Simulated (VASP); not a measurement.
# HfV2 (Fd-3m) in VASP: further runs

HfV2 is run at these levels: r2SCAN; tasks: single point.

Everything below comes from runs of VASP 6.6.1. Logs are shortened: lines on timing, memory, paths and dates and some standing lists are left out, and cuts for length are marked.

### Step 1. The cell of the first run

The structure is cubic, space group Fd-3m (No. 227). The conventional cell has a = 7.412 Å, b = 7.412 Å, c = 7.412 Å, α = 90.00°, β = 90.00°, γ = 90.00°. Within 4.0 Å of Hf (site symmetry -43m) lie 12 V at 3.07 Å and 4 Hf at 3.21 Å. Within 3.5 Å of V (site symmetry -3m) lie 6 V at 2.62 Å and 6 Hf at 3.07 Å.

### Step 2. Single point, r2SCAN, collinear spin, ferromagnetic start

POSCAR

```
HfV2
1.0
    0.0000000000      3.7060000000      3.7060000000
    3.7060000000      0.0000000000      3.7060000000
    3.7060000000      3.7060000000      0.0000000000
Hf V
2 4
Direct
    0.5000000000      0.5000000000      0.5000000000
    0.7500000000      0.7500000000      0.7500000000
    0.1250000000      0.1250000000      0.1250000000
    0.6250000000      0.1250000000      0.1250000000
    0.1250000000      0.1250000000      0.6250000000
    0.1250000000      0.6250000000      0.1250000000
```

INCAR.step1

```
PREC = Accurate
ENCUT = 520
ISMEAR = 0
SIGMA = 0.1
LREAL = F
LASPH = T
NELM = 150
ISPIN = 2
MAGMOM = 0 0 0.965 0.965 0.965 0.965
NUPDOWN = 3.86
LMAXMIX = 4
NBANDS = 49
GGA = PE
ALGO = Normal
EDIFF = 1E-4
LWAVE = T
LCHARG = F
```

INCAR.step2

```
PREC = Accurate
ENCUT = 520
EDIFF = 1E-7
ISMEAR = 0
SIGMA = 0.1
LREAL = F
LASPH = T
NELM = 150
ALGO = Normal
ISIF = 2
LWAVE = F
LCHARG = T
ISPIN = 2
MAGMOM = 0 0 0.965 0.965 0.965 0.965
LORBIT = 11
NUPDOWN = 3.86
LMAXMIX = 4
METAGGA = R2SCAN
LMIXTAU = T
LELF = T
LVHAR = T
NBANDS = 49
ISTART = 1
```

KPOINTS

```
Automatic mesh
0
Gamma
  5 5 5
```

Potentials or basis: VASP PAW PBE potentials, release 64 (Hf_pv, V_sv).

Launch:

```
$ cat potpaw_PBE.64/Hf_pv/POTCAR potpaw_PBE.64/V_sv/POTCAR > POTCAR
$ cp INCAR.step1 INCAR
$ mpirun -np 1 vasp_std > vasp.out
$ cp INCAR.step2 INCAR
$ mpirun -np 1 vasp_std > vasp.out
```

OUTCAR:

```text
PREC = Accurate
   ENCUT = 520
   EDIFF = 1E-7
   ISMEAR = 0
   LREAL = F
   LASPH = T
   NELM = 150
   ISIF = 2
   ISPIN = 2
   LORBIT = 11
   NUPDOWN = 3.86
   METAGGA = R2SCAN
   ISTART = 1

 ion  position               nearest neighbor table
   1  0.500  0.500  0.500-   3 3.07   5 3.07   6 3.07   3 3.07   4 3.07   5 3.07   3 3.07   4 3.07
                             6 3.07   4 3.07   5 3.07   6 3.07   2 3.21   2 3.21   2 3.21   2 3.21
   2  0.750  0.750  0.750-   4 3.07   5 3.07   6 3.07   3 3.07   4 3.07   6 3.07   3 3.07   4 3.07
                             5 3.07   3 3.07   5 3.07   6 3.07   1 3.21   1 3.21   1 3.21   1 3.21
   3  0.125  0.125  0.125-   4 2.62   5 2.62   6 2.62   5 2.62   6 2.62   4 2.62   1 3.07   2 3.07
                             1 3.07   2 3.07   1 3.07   2 3.07
   4  0.625  0.125  0.125-   3 2.62   5 2.62   6 2.62   3 2.62   5 2.62   6 2.62   2 3.07   1 3.07
                             1 3.07   2 3.07   2 3.07   1 3.07
   5  0.125  0.125  0.625-   3 2.62   3 2.62   4 2.62   6 2.62   6 2.62   4 2.62   1 3.07   2 3.07
                             1 3.07   2 3.07   1 3.07   2 3.07
   6  0.125  0.625  0.125-   3 2.62   5 2.62   3 2.62   4 2.62   5 2.62   4 2.62   2 3.07   1 3.07
                             2 3.07   2 3.07   1 3.07   1 3.07

  LATTYP: Found a face centered cubic cell.
 ALAT       =     7.4120000000

  Lattice vectors:

 A1 = (   0.0000000000,   3.7060000000,   3.7060000000)
 A2 = (   3.7060000000,   0.0000000000,   3.7060000000)
 A3 = (   3.7060000000,   3.7060000000,   0.0000000000)

Analysis of symmetry for initial positions (statically):
=====================================================================
 Subroutine PRICEL returns:
 Original cell was already a primitive cell.

 Routine SETGRP: Setting up the symmetry group for a
 face centered cubic supercell.

 Subroutine GETGRP returns: Found 48 space group operations
 (whereof 24 operations were pure point group operations)
 out of a pool of 48 trial point group operations.

The static configuration has the point symmetry T_d .
 The point group associated with its full space group is O_h .

Analysis of symmetry for dynamics (positions and initial velocities):
=====================================================================
 Subroutine PRICEL returns:
 Original cell was already a primitive cell.

 Routine SETGRP: Setting up the symmetry group for a
 face centered cubic supercell.

 Subroutine GETGRP returns: Found 48 space group operations
 (whereof 24 operations were pure point group operations)
 out of a pool of 48 trial point group operations.

The dynamic configuration has the point symmetry T_d .
 The point group associated with its full space group is O_h .

Analysis of structural, dynamic, and magnetic symmetry:
=====================================================================
 Subroutine PRICEL returns:
 Original cell was already a primitive cell.

 Routine SETGRP: Setting up the symmetry group for a
 face centered cubic supercell.

 Subroutine GETGRP returns: Found 48 space group operations
 (whereof 24 operations were pure point group operations)
 out of a pool of 48 trial point group operations.

The overall configuration has the point symmetry T_d .
 The point group associated with its full space group is O_h .

 Subroutine INISYM returns: Found 48 space group operations
 (whereof 24 operations are pure point group operations),
 and found     1 'primitive' translations

----------------------------------------------------------------------------------------

                                     Primitive cell

  volume of cell :     101.7996

  direct lattice vectors                    reciprocal lattice vectors
     0.000000000  3.706000000  3.706000000    -0.134916352  0.134916352  0.134916352
     3.706000000  0.000000000  3.706000000     0.134916352 -0.134916352  0.134916352
     3.706000000  3.706000000  0.000000000     0.134916352  0.134916352 -0.134916352

  length of vectors
     5.241075462  5.241075462  5.241075462     0.233681976  0.233681976  0.233681976

  position of ions in fractional coordinates (direct lattice)
[... 50 lines left out ...]
 -0.200000  0.200000  0.000000     12.000000
  0.400000  0.400000  0.000000      6.000000
 -0.400000  0.400000  0.000000     12.000000
 -0.400000  0.400000  0.200000     24.000000
   k-points           NKPTS =     10   k-points in BZ     NKDIM =     10   number of bands    NBANDS=     49
   number of dos      NEDOS =    301   number of ions     NIONS =      6
   total plane-waves  NPLWV =  64000
   dimension x,y,z NGX =    40 NGY =   40 NGZ =   40
   dimension x,y,z NGXF=    80 NGYF=   80 NGZF=   80
   ions per type =               2   4
   NGX,Y,Z   is equivalent  to a cutoff of  12.69, 12.69, 12.69 a.u.
   NGXF,Y,Z  is equivalent  to a cutoff of  25.38, 25.38, 25.38 a.u.
 SYSTEM =  unknown system
   PREC   = accura    normal or accurate (medium, high low for compatibility)
   ISTART =      1    job   : 0-new  1-cont  2-samecut
   ICHARG =      0    charge: 1-file 2-atom 10-const
   ISPIN  =      2    spin polarized calculation?
   LNONCOLLINEAR =      F non collinear calculations
   LSORBIT =      F    spin-orbit coupling
   LASPH  =      T    aspherical Exc in radial PAW
   ENCUT  =  520.0 eV  38.22 Ry    6.18 a.u.   9.74  9.74  9.74*2*pi/ulx,y,z
   NELM   =    150;   NELMIN=  2; NELMDL=  0     # of ELM steps
   EDIFF  = 0.1E-06   stopping-criterion for ELM
   LREAL  =      F    real-space projection
   EDIFFG = 0.1E-05   stopping-criterion for IOM
   NSW    =      0    number of steps for IOM
   IBRION =     -1    ionic relax: 0-MD 1-quasi-New 2-CG
   NFREE  =      0    steps in history (QN), initial steepest desc. (CG)
   ISIF   =      2    stress and relaxation
   ISYM   =      2    0-nonsym 1-usesym 2-fastsym
   POTIM  = 0.5000    time-step for ionic-motion
   TEBEG  =    0.0;   TEEND  =   0.0 temperature during run
   PSTRESS=    0.0 pullay stress
   NELECT =      72.0000    total number of electrons
   NUPDOWN=       3.8600    fix difference up-down
   EMIN   =  10.00;   EMAX   =-10.00  energy-range for DOS
   EFERMI =   0.00;   METHOD = LEGACY
   ISMEAR =     0;   SIGMA  =   0.10  broadening in eV -4-tet -1-fermi 0-gaus
   EFERMI_NEDOS =   21; number of points for ismear=-14 and -15
   IALGO  =     38    algorithm
   IMIX   =      4    mixing-type and parameters
     AMIX     =   0.40;   BMIX     =  1.00
     AMIX_MAG =   1.60;   BMIX_MAG =  1.00
  volume/ion in A,a.u.               =      16.97       114.50
  Fermi-wavevector in a.u.,A,eV,Ry     =   1.458602  2.756359 28.946679  2.127521
  Thomas-Fermi vector in A             =   2.575268
   LORBIT       =     11    0 simple, 1 ext, 2 COOP (PROOUT), +10 PAW based schemes
   METAGGA = R2SCAN    functional components
   LHFCALC =     F    Hartree Fock is set to
   AEXX    =    0.0000 exact exchange contribution
   IVDW    =     0    specifies the selected vdW correction
   LEPSILON=     F    determine dielectric tensor
   LRPA    =     F    only Hartree local field effects (RPA)
 spin polarized calculation
 Gauss-broadening in eV      SIGMA  =   0.10
  energy-cutoff  :      520.00
  volume of cell :      101.80
 maximum number of plane-waves:      2754
   NGX = 19   NGY = 19   NGZ = 19

 number of electron      71.9999981 magnetization       3.8599997

 Free energy of the ion-electron system (eV)
  ---------------------------------------------------
  ext. energy  EPLUGINS =         0.00000000
  ---------------------------------------------------
  free energy    TOTEN  =      -146.60130047 eV

  energy without entropy =     -146.55781554  energy(sigma->0) =     -146.57955801

 E-fermi :   6.8998     XC(G=0): -13.0284

 val. band max:        6.9208609249   @ k =  -0.4000   0.4000   0.0000
 cond. band min:       6.9113204347   @ k =   0.4000   0.2000   0.0000
 fundamental gap:     -0.0095404902
 Fermi energy:         6.9319688928

 spin component 1

 k-point     1 :       0.0000    0.0000    0.0000
  band No.  band energies     occupation
      1     -60.0461      1.00000
      2     -59.8862      1.00000
      3     -59.8862      1.00000
      4     -59.8862      1.00000
      5     -33.2903      1.00000
      6     -32.8988      1.00000
[... 499 lines left out ...]
     47       9.6547      0.00000
     48       9.8257      0.00000
 Fermi energy:         6.8998055808

 spin component 2

 k-point     1 :       0.0000    0.0000    0.0000
  band No.  band energies     occupation
      1     -58.9677      1.00000
      2     -58.8137      1.00000
      3     -58.8137      1.00000
      4     -58.8137      1.00000
      5     -32.2040      1.00000
      6     -31.8086      1.00000
[... 499 lines left out ...]
     47      10.1170      0.00000
     48      10.4306      0.00000
 [bands above 48 left out]

------------------------ aborting loop because EDIFF is reached ----------------------------------------

  FORCE on cell =-STRESS in cart. coord.  units (eV):
  Direction    XX          YY          ZZ          XY          YZ          ZX
  --------------------------------------------------------------------------------------
  -------------------------------------------------------------------------------------
  Total       -0.9905957     -0.9905957     -0.9905957     -0.0000000      0.0000000     -0.0000000
  in kB      -15.5905269    -15.5905269    -15.5905269     -0.0000000      0.0000000     -0.0000000
  external PRESSURE =     -15.5905269 kB  Pullay stress =       0.0000000 kB

 VOLUME and BASIS-vectors are now :
 -----------------------------------------------------------------------------
  energy-cutoff  :      520.00
  volume of cell :      101.80
      direct lattice vectors                 reciprocal lattice vectors
     0.000000000  3.706000000  3.706000000    -0.134916352  0.134916352  0.134916352
     3.706000000  0.000000000  3.706000000     0.134916352 -0.134916352  0.134916352
     3.706000000  3.706000000  0.000000000     0.134916352  0.134916352 -0.134916352

 POSITION                                       TOTAL-FORCE (eV/Angst)
 -----------------------------------------------------------------------------------
      3.70600      3.70600      3.70600        -0.000000     -0.000000     -0.000000
      5.55900      5.55900      5.55900         0.000000      0.000000      0.000000
      0.92650      0.92650      0.92650        -0.000000      0.000000      0.000000
      0.92650      2.77950      2.77950        -0.000000      0.000000      0.000000
      2.77950      2.77950      0.92650        -0.000000      0.000000      0.000000
      2.77950      0.92650      2.77950        -0.000000      0.000000      0.000000
 -----------------------------------------------------------------------------------
    total drift:                                0.000000     -0.000000      0.000000

  FREE ENERGIE OF THE ION-ELECTRON SYSTEM (eV)
  ---------------------------------------------------
  free  energy   TOTEN  =      -146.6013004746 eV

  energy  without entropy=     -146.5578155386  energy(sigma->0) =     -146.57955801

 total charge

# of ion       s       p       d       tot
------------------------------------------
    1        0.372   6.495   1.471   8.338
    2        0.372   6.495   1.471   8.338
    3        2.343   6.220   2.965  11.528
    4        2.343   6.220   2.965  11.528
    5        2.343   6.220   2.965  11.528
    6        2.343   6.220   2.965  11.528
--------------------------------------------------
tot         10.116  37.870  14.800  62.786

 magnetization (x)

# of ion       s       p       d       tot
------------------------------------------
    1       -0.014  -0.011  -0.149  -0.175
    2       -0.014  -0.011  -0.149  -0.175
    3        0.015   0.054   0.842   0.910
    4        0.015   0.054   0.842   0.910
    5        0.015   0.054   0.842   0.910
    6        0.015   0.054   0.842   0.910
--------------------------------------------------
tot          0.031   0.192   3.068   3.291
```

Run time: 7.1 min. Hardware: 1 thread of Intel Xeon Platinum 8375C at 2.90GHz (Ice Lake), shared host; peak memory 0.34 GiB.

Results:

```yaml
Free_energy: -146.6013 eV
Pressure: -1.6 GPa
Net_moment: 3.86 μB per cell
Site_moments: Hf -0.17; V +0.91 μB
Valence_electrons_inside_the_program's_atomic_spheres: Hf 8.34; V 11.53
```

Caveat: the PAW data sets were made with another functional, which shifts forces and pressure a little; spin-orbit coupling is left out, which moves the levels of the heavy elements; the total moment is fixed, so each spin has its own Fermi level and the state may be an excited one.

(Continued in part 2 of 2.)
